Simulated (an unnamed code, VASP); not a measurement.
**Fe2CoO4: VASP beside the unnamed code**

Aim: how closely do two programs agree when they are given the same cell, functional and k mesh? The cell is taken from a series of VASP runs on this material, whose earlier steps may have relaxed, scaled or displaced it; both programs get it as it stands.

Calculated with the unnamed code; plane waves, with VASP 6.6.1 beside it; single point at PBE, DFT+U.

In doubt: warnings of the run leave room for a lower electronic state, so energies may not be the lowest and differences between runs may mislead.

### Step 1. The starting structure

It takes space group Fd-3m (No. 227, cubic). Conventional cell: a = 8.446 Å, b = 8.446 Å, c = 8.446 Å, α = 90.00°, β = 90.00°, γ = 90.00°. Fe has 6 O at 2.04 Å nearest. Co has 4 O at 1.96 Å nearest. Nearest to O lie 1 Co at 1.96 Å and 3 Fe at 2.04 Å. Farther neighbours and most contacts between anions are not listed.

Structure file:

```cif
data_structure
_symmetry_space_group_name_H-M 'Fd-3m:1'
_symmetry_Int_Tables_number 227
_cell_length_a 8.4464
_cell_length_b 8.4464
_cell_length_c 8.4464
_cell_angle_alpha 90.000
_cell_angle_beta 90.000
_cell_angle_gamma 90.000
_cell_volume 602.58
loop_
_atom_site_label
_atom_site_type_symbol
_atom_site_symmetry_multiplicity
_atom_site_Wyckoff_symbol
_atom_site_fract_x
_atom_site_fract_y
_atom_site_fract_z
_atom_site_occupancy
Fe1 Fe 16 c 0.87500 0.87500 0.12500 1
Co1 Co 8 b 0.25000 0.75000 0.25000 1
O1 O 32 e 0.13422 0.13422 0.36578 1
```

### Step 2. VASP: single point, PBE, DFT+U

With cell and atoms fixed, the geometry can't cause a difference; cores, projectors, grids and the points listed under the comparison can.

Lines of VASP's logs that name or quote its potential files are left out.

INCAR reads:

```
SYSTEM = Fe2CoO4
PREC = Normal
ENCUT = 480
EDIFF = 1E-06
NELM = 150
ISMEAR = -1
SIGMA = 0.1
LREAL = .FALSE.
ALGO = Normal
GGA = PE
NBANDS = 71
ISPIN = 2
MAGMOM = 4 4 4 -4 3 3 0 0 0 0 0 0 0 0
LDAU = .TRUE.
LDAUTYPE = 2
LDAUL = 2 2 -1
LDAUU = 4.5 3.5 0
LDAUJ = 0 0 0
LDAUPRINT = 1
LASPH = .TRUE.
LMAXMIX = 4
LORBIT = 11
LWAVE = .FALSE.
LCHARG = .FALSE.
KPAR = 4
AMIX = 0.2
BMIX = 1E-04
AMIX_MAG = 0.8
BMIX_MAG = 1E-04
```

POSCAR reads:

```
Fe2CoO4
1.0
    0.0000000000      4.2231880100      4.2231880100
    4.2231880100      0.0000000000      4.2231880100
    4.2231880100      4.2231880100      0.0000000000
Fe Co O
4 2 8
Direct
    0.6250000000      0.6250000000      0.1250000000
    0.6250000000      0.1250000000      0.6250000000
    0.1250000000      0.6250000000      0.6250000000
    0.6250000000      0.6250000000      0.6250000000
    0.2500000000      0.2500000000      0.2500000000
    0.0000000000      0.0000000000      0.0000000000
    0.8657776000      0.8657776000      0.4026672000
    0.8657776000      0.4026672000      0.8657776000
    0.4026672000      0.8657776000      0.8657776000
    0.8657776000      0.8657776000      0.8657776000
    0.3842224000      0.3842224000      0.8473328000
    0.3842224000      0.8473328000      0.3842224000
    0.8473328000      0.3842224000      0.3842224000
    0.3842224000      0.3842224000      0.3842224000
```

KPOINTS reads:

```
Automatic mesh
0
Gamma
6 6 6
0 0 0
```

Potentials, in the order of the species: Fe, Co and O (PBE family, release 64).

Started as:

```bash
$ mpirun -np 4 vasp_std
```

Numbers of over 12 decimals in the logs are rounded to 6 here.

The program printed:

```text
[banner, memory and clock lines left out]
running    4 mpi-ranks, on    1 nodes
 distrk:  each k-point on    1 cores,    4 groups
 distr:  one band on    1 cores,    1 groups

 POSCAR found type information on POSCAR FeCoO
 POSCAR found :  3 types and      14 ions
 LDA part: xc-table for (Slater+PW92), standard interpolation
 POSCAR, INCAR and KPOINTS ok, starting setup
 FFT: planning ... GRIDC
 FFT: planning ... GRID_SOFT
 FFT: planning ... GRID
 WAVECAR not read
 entering main loop
       N       E                     dE             d eps       ncg     rms          rms(c)
DAV:   1     0.116639863480E+04    0.11664E+04   -0.40787E+04  9088   0.153E+03
DAV:   2     0.119448676937E+03   -0.10469E+04   -0.95171E+03  9278   0.417E+02
DAV:   3    -0.100500967287E+03   -0.21995E+03   -0.20271E+03 10102   0.208E+02
DAV:   4    -0.116629612431E+03   -0.16129E+02   -0.15864E+02 10664   0.614E+01
DAV:   5    -0.117186164922E+03   -0.55655E+00   -0.55515E+00 11969   0.118E+01    0.564E+01
DAV:   6    -0.918537105014E+02    0.25332E+02   -0.54639E+01 13744   0.740E+01    0.566E+01
DAV:   7    -0.910995360019E+02    0.75417E+00   -0.25252E+01 15241   0.568E+01    0.530E+01
DAV:   8    -0.921172576413E+02   -0.10177E+01   -0.59058E+00 12326   0.317E+01    0.313E+01
DAV:   9    -0.920412030049E+02    0.76055E-01   -0.12700E+00 12210   0.239E+01    0.225E+01
DAV:  10    -0.923315554707E+02   -0.29035E+00   -0.99717E-01 14754   0.976E+00    0.428E+00
DAV:  11    -0.923063001046E+02    0.25255E-01   -0.52283E-01 11585   0.108E+01    0.143E+00
DAV:  12    -0.923136854877E+02   -0.73854E-02   -0.50638E-02 10685   0.265E+00    0.748E-01
DAV:  13    -0.923178416644E+02   -0.41562E-02   -0.12171E-02 10472   0.860E-01    0.568E-01
DAV:  14    -0.923196466568E+02   -0.18050E-02   -0.18801E-03 11888   0.318E-01    0.327E-01
DAV:  15    -0.923207187699E+02   -0.10721E-02   -0.84566E-04 12236   0.194E-01    0.181E-01
DAV:  16    -0.923212229114E+02   -0.50414E-03   -0.48860E-04 13619   0.239E-01    0.750E-02
DAV:  17    -0.923212264302E+02   -0.35189E-05   -0.24846E-04 10119   0.128E-01    0.311E-02
DAV:  18    -0.923212371749E+02   -0.10745E-04   -0.25817E-05 11877   0.358E-02    0.301E-02
DAV:  19    -0.923212401974E+02   -0.30225E-05   -0.48548E-06  9361   0.160E-02    0.281E-02
DAV:  20    -0.923212406939E+02   -0.49648E-06   -0.22777E-06  7118   0.135E-02
   1 F= -.92321241E+02 E0= -.92321052E+02  d E =-.377388E-03  mag=    15.9998
```

Hardware: 4 MPI ranks of Intel Xeon Platinum 8488C (Sapphire Rapids), shared host.

Parts of OUTCAR (step 2):

```text
ion  position               nearest neighbor table
   1  0.625  0.625  0.125-   8 2.04   9 2.04  12 2.04  13 2.04  10 2.04  14 2.04   4 2.99   2 2.99
                             3 2.99   4 2.99   2 2.99   3 2.99
   2  0.625  0.125  0.625-   7 2.04   9 2.04  11 2.04  13 2.04  10 2.04  14 2.04   4 2.99   1 2.99
                             1 2.99   3 2.99   4 2.99   3 2.99
   3  0.125  0.625  0.625-   7 2.04   8 2.04  11 2.04  12 2.04  10 2.04  14 2.04   4 2.99   1 2.99
                             2 2.99   1 2.99   2 2.99   4 2.99
   4  0.625  0.625  0.625-   7 2.04   8 2.04   9 2.04  11 2.04  12 2.04  13 2.04   1 2.99   2 2.99
                             3 2.99   1 2.99   2 2.99   3 2.99
   5  0.250  0.250  0.250-  14 1.96  12 1.96  13 1.96  11 1.96
   6  0.000  0.000  0.000-  10 1.96   8 1.96   9 1.96   7 1.96
   7  0.866  0.866  0.403-   6 1.96   3 2.04   2 2.04   4 2.04
   8  0.866  0.403  0.866-   6 1.96   3 2.04   1 2.04   4 2.04
   9  0.403  0.866  0.866-   6 1.96   2 2.04   1 2.04   4 2.04
  10  0.866  0.866  0.866-   6 1.96   2 2.04   3 2.04   1 2.04
  11  0.384  0.384  0.847-   5 1.96   3 2.04   2 2.04   4 2.04
  12  0.384  0.847  0.384-   5 1.96   3 2.04   1 2.04   4 2.04
  13  0.847  0.384  0.384-   5 1.96   2 2.04   1 2.04   4 2.04
  14  0.384  0.384  0.384-   5 1.96   2 2.04   3 2.04   1 2.04

  LATTYP: Found a face centered cubic cell.
 ALAT       =     8.4463760200

 Subroutine GETGRP returns: Found 48 space group operations
 (whereof 24 operations were pure point group operations)

The static configuration has the point symmetry T_d .
 The point group associated with its full space group is O_h .

 Found     32 irreducible k-points:

   k-points           NKPTS =     32   k-points in BZ     NKDIM =     32   number of bands    NBANDS=     71

   dimension x,y,z NGX =    32 NGY =   32 NGZ =   32
   dimension x,y,z NGXF=    64 NGYF=   64 NGZF=   64

   ENCUT  =  480.0 eV  35.28 Ry    5.94 a.u.  10.67 10.67 10.67*2*pi/ulx,y,z

   NELECT =      98.0000    total number of electrons

 k-points in reciprocal lattice and weights: Automatic mesh
   0.00000000  0.00000000  0.00000000       0.005
   0.16666667  0.00000000  0.00000000       0.028
   0.16666667  0.16666667  0.16666667       0.009
   0.33333333  0.00000000  0.00000000       0.028
   0.33333333  0.33333333  0.33333333       0.009
   0.50000000  0.00000000  0.00000000       0.014
   0.50000000  0.50000000  0.50000000       0.005
   0.16666667  0.16666667  0.00000000       0.028
   0.33333333  0.16666667  0.00000000       0.056
[...]
0.16666667  0.50000000 -0.16666667       0.028
  -0.33333333  0.50000000  0.16666667       0.056

atom =   1  type =  1  l = 2

 onsite density matrix

spin component  1

  0.9801 -0.0002 -0.0056 -0.0002  0.0000
 -0.0002  0.9808 -0.0020  0.0002  0.0033
 -0.0056 -0.0020  1.0559 -0.0020 -0.0000
 -0.0002  0.0002 -0.0020  0.9808 -0.0033
  0.0000  0.0033 -0.0000 -0.0033  1.0590

spin component  2

  0.0673  0.0042  0.0005  0.0042 -0.0000
  0.0042  0.0612 -0.0021 -0.0043  0.0054
  0.0005 -0.0021  0.3009 -0.0021  0.0000
  0.0042 -0.0043 -0.0021  0.0612 -0.0054
 -0.0000  0.0054  0.0000 -0.0054  0.2906

 occupancies and eigenvectors

  o =  0.0542  v =  0.0000  0.0000  0.0000  0.0000  0.0000  0.4112 -0.6445 -0.0118 -0.6445  0.0000      0.0000  0.0000  0.0000  0.0000  0.0000  0.0000  0.0000  0.0000  0.0000  0.0000
  o =  0.0653  v =  0.0000  0.0000  0.0000  0.0000  0.0000  0.0000 -0.7067  0.0000  0.7067  0.0341      0.0000  0.0000  0.0000  0.0000  0.0000  0.0000  0.0000  0.0000  0.0000  0.0000
  o =  0.0700  v =  0.0000  0.0000  0.0000  0.0000  0.0000  0.9116  0.2907  0.0035  0.2907 -0.0000      0.0000  0.0000  0.0000  0.0000  0.0000  0.0000  0.0000  0.0000  0.0000  0.0000
  o =  0.2908  v =  0.0000  0.0000  0.0000  0.0000  0.0000  0.0000  0.0241 -0.0000 -0.0241  0.9994      0.0000  0.0000  0.0000  0.0000  0.0000  0.0000  0.0000  0.0000  0.0000  0.0000
[...]
o =  0.9916  v = -0.5774 -0.5774 -0.0000 -0.5774  0.0000  0.0000  0.0000  0.0000  0.0000  0.0000      0.0000  0.0000  0.0000  0.0000  0.0000  0.0000  0.0000  0.0000  0.0000  0.0000

 average (electrostatic) potential at core
       1 -47.3188       2 -47.3188       3 -47.3188       4 -47.2121       5 -83.9560
       6 -83.9560       7 -70.4576       8 -70.4576       9 -70.4576      10 -70.4355
      11 -70.4576      12 -70.4576      13 -70.4576      14 -70.4355

 E-fermi :   4.7467

 spin component 1
 k-point     1 :       0.0000    0.0000    0.0000
  band No.  band energies     occupation
    ...
     53       3.5495      0.99999
     54       3.6031      0.99999
     55       3.6522      0.99998
     56       3.8964      0.99980
     57       3.8964      0.99980
     58       6.1652      0.00000
     59       6.2589      0.00000
     60       6.2593      0.00000
     61       7.1066      0.00000
     62       7.1071      0.00000
    ...

 k-point     2 :       0.1667    0.0000    0.0000
  band No.  band energies     occupation
    ...
     53       3.4852      1.00000
     54       3.5775      0.99999
     55       3.6217      0.99999
     56       3.7788      0.99994
     57       3.8299      0.99990
     58       6.1967      0.00000
     59       6.2640      0.00000
     60       6.2665      0.00000
     61       7.0441      0.00000
     62       7.0637      0.00000
    ...

 k-point     3 :       0.1667    0.1667    0.1667
  band No.  band energies     occupation
    ...
     53       3.5574      0.99999
     54       3.5574      0.99999
     55       3.5848      0.99999
     56       3.8654      0.99985
     57       3.8655      0.99985
     58       6.1609      0.00000
     59       6.2676      0.00000
     60       6.2681      0.00000
     61       7.0340      0.00000
     62       7.0345      0.00000
    ...

 k-point     4 :       0.3333    0.0000    0.0000
  band No.  band energies     occupation
    ...
     53       3.2899      1.00000
     54       3.5275      0.99999
     55       3.5996      0.99999
     56       3.6323      0.99999
     57       3.6845      0.99998
     58       6.2377      0.00000
     59       6.2698      0.00000
     60       6.2789      0.00000
     61       6.9313      0.00000
     62       6.9911      0.00000
    ...

 k-point     5 :       0.3333    0.3333    0.3333
  band No.  band energies     occupation
    ...
     53       3.3461      1.00000
     54       3.3461      1.00000
     55       3.4360      1.00000
     56       3.9050      0.99978
     57       3.9050      0.99978
     58       6.1497      0.00000
     59       6.2764      0.00000
     60       6.2768      0.00000
     61       6.9090      0.00000
     62       6.9094      0.00000
    ...

 k-point     6 :       0.5000    0.0000    0.0000
  band No.  band energies     occupation
    ...
     53       3.2163      1.00000
     54       3.5347      0.99999
     55       3.5684      0.99999
     56       3.5799      0.99999
     57       3.6139      0.99999
     58       6.2450      0.00000
     59       6.2768      0.00000
     60       6.2841      0.00000
     61       6.8804      0.00000
     62       6.9609      0.00000
    ...

  Total        2.8394540      2.8394540      2.8394540      0.1866383      0.1866383      0.1866383
  in kB       30.1991123     30.1991123     30.1991123      1.9849982      1.9849982      1.9849982
  external PRESSURE =      30.1991123 kB  Pullay stress =       0.0000000 kB

  energy-cutoff  :      480.00
  volume of cell :      150.64
      direct lattice vectors                 reciprocal lattice vectors
     0.000000000  4.223188010  4.223188010    -0.118393971  0.118393971  0.118393971
     4.223188010  0.000000000  4.223188010     0.118393971 -0.118393971  0.118393971
     4.223188010  4.223188010  0.000000000     0.118393971  0.118393971 -0.118393971

 POSITION                                       TOTAL-FORCE (eV/Angst)
 -----------------------------------------------------------------------------------
      3.16739      3.16739      5.27899         0.000000      0.000000     -0.000000
      3.16739      5.27899      3.16739         0.000000      0.000000     -0.000000
      5.27899      3.16739      3.16739         0.000000     -0.000000     -0.000000
      5.27899      5.27899      5.27899         0.000000     -0.000000     -0.000000
      2.11159      2.11159      2.11159        -0.082051     -0.082051     -0.082051
      0.00000      0.00000      0.00000         0.082051      0.082051      0.082051
      5.35688      5.35688      7.31268         0.196046      0.196046     -0.341353
      5.35688      7.31268      5.35688         0.196046     -0.341353      0.196046
      7.31268      5.35688      5.35688        -0.341353      0.196046      0.196046
      7.31268      7.31268      7.31268        -0.264314     -0.264314     -0.264314
      5.20109      5.20109      3.24529        -0.196046     -0.196046      0.341353
      5.20109      3.24529      5.20109        -0.196046      0.341353     -0.196046
      3.24529      5.20109      5.20109         0.341353     -0.196046     -0.196046
      3.24529      3.24529      3.24529         0.264314      0.264314      0.264314
 -----------------------------------------------------------------------------------
    total drift:                                0.000000      0.000000      0.000000

  FREE ENERGIE OF THE ION-ELECTRON SYSTEM (eV)
  ---------------------------------------------------
  free  energy   TOTEN  =       -92.3212406939 eV

  energy  without entropy=      -92.3208633063  energy(sigma->0) =      -92.32105200

 total charge
# of ion       s       p       d       tot
------------------------------------------
    1        0.379   0.543   5.812   6.734
    2        0.379   0.543   5.812   6.734
    3        0.379   0.543   5.812   6.734
    4        0.378   0.541   5.824   6.743
    5        0.342   0.423   7.121   7.886
    6        0.342   0.423   7.121   7.886
    7        1.562   3.480   0.000   5.042
    8        1.562   3.480   0.000   5.042
    9        1.562   3.480   0.000   5.042
   10        1.560   3.485   0.000   5.044
   11        1.562   3.480   0.000   5.042
   12        1.562   3.480   0.000   5.042
   13        1.562   3.480   0.000   5.042
   14        1.560   3.485   0.000   5.044
--------------------------------------------------
tot         14.688  30.867  37.502  83.057

 magnetization (x)
# of ion       s       p       d       tot
------------------------------------------
    1        0.022   0.027   4.268   4.317
    2        0.022   0.027   4.268   4.317
    3        0.022   0.027   4.268   4.317
    4       -0.012  -0.015  -4.216  -4.244
    5        0.021   0.051   2.675   2.747
    6        0.021   0.051   2.675   2.747
    7        0.009   0.125   0.000   0.134
    8        0.009   0.125   0.000   0.134
    9        0.009   0.125   0.000   0.134
   10        0.019   0.285   0.000   0.304
   11        0.009   0.125   0.000   0.134
   12        0.009   0.125   0.000   0.134
   13        0.009   0.125   0.000   0.134
   14        0.019   0.285   0.000   0.304
--------------------------------------------------
tot          0.186   1.488  13.939  15.613

[... 6 further parts left out ...]
```

The magnetic state follows from one typed start and may not be the lowest.

(Part 1 of 2 ends here.)

[Lines on the potential files, build, host, timing and source positions are cut from VASP's logs without a mark.]

[Logs are printed without paths, hosts, clocks, repeated set-up lines and the standing remarks that a program may print on its own settings, such as how far it seeks lower states.]

[Hosts, paths, dates, database ids (printed as entryN), source tags and the programs' standing remarks are cut or masked in the printed files.]
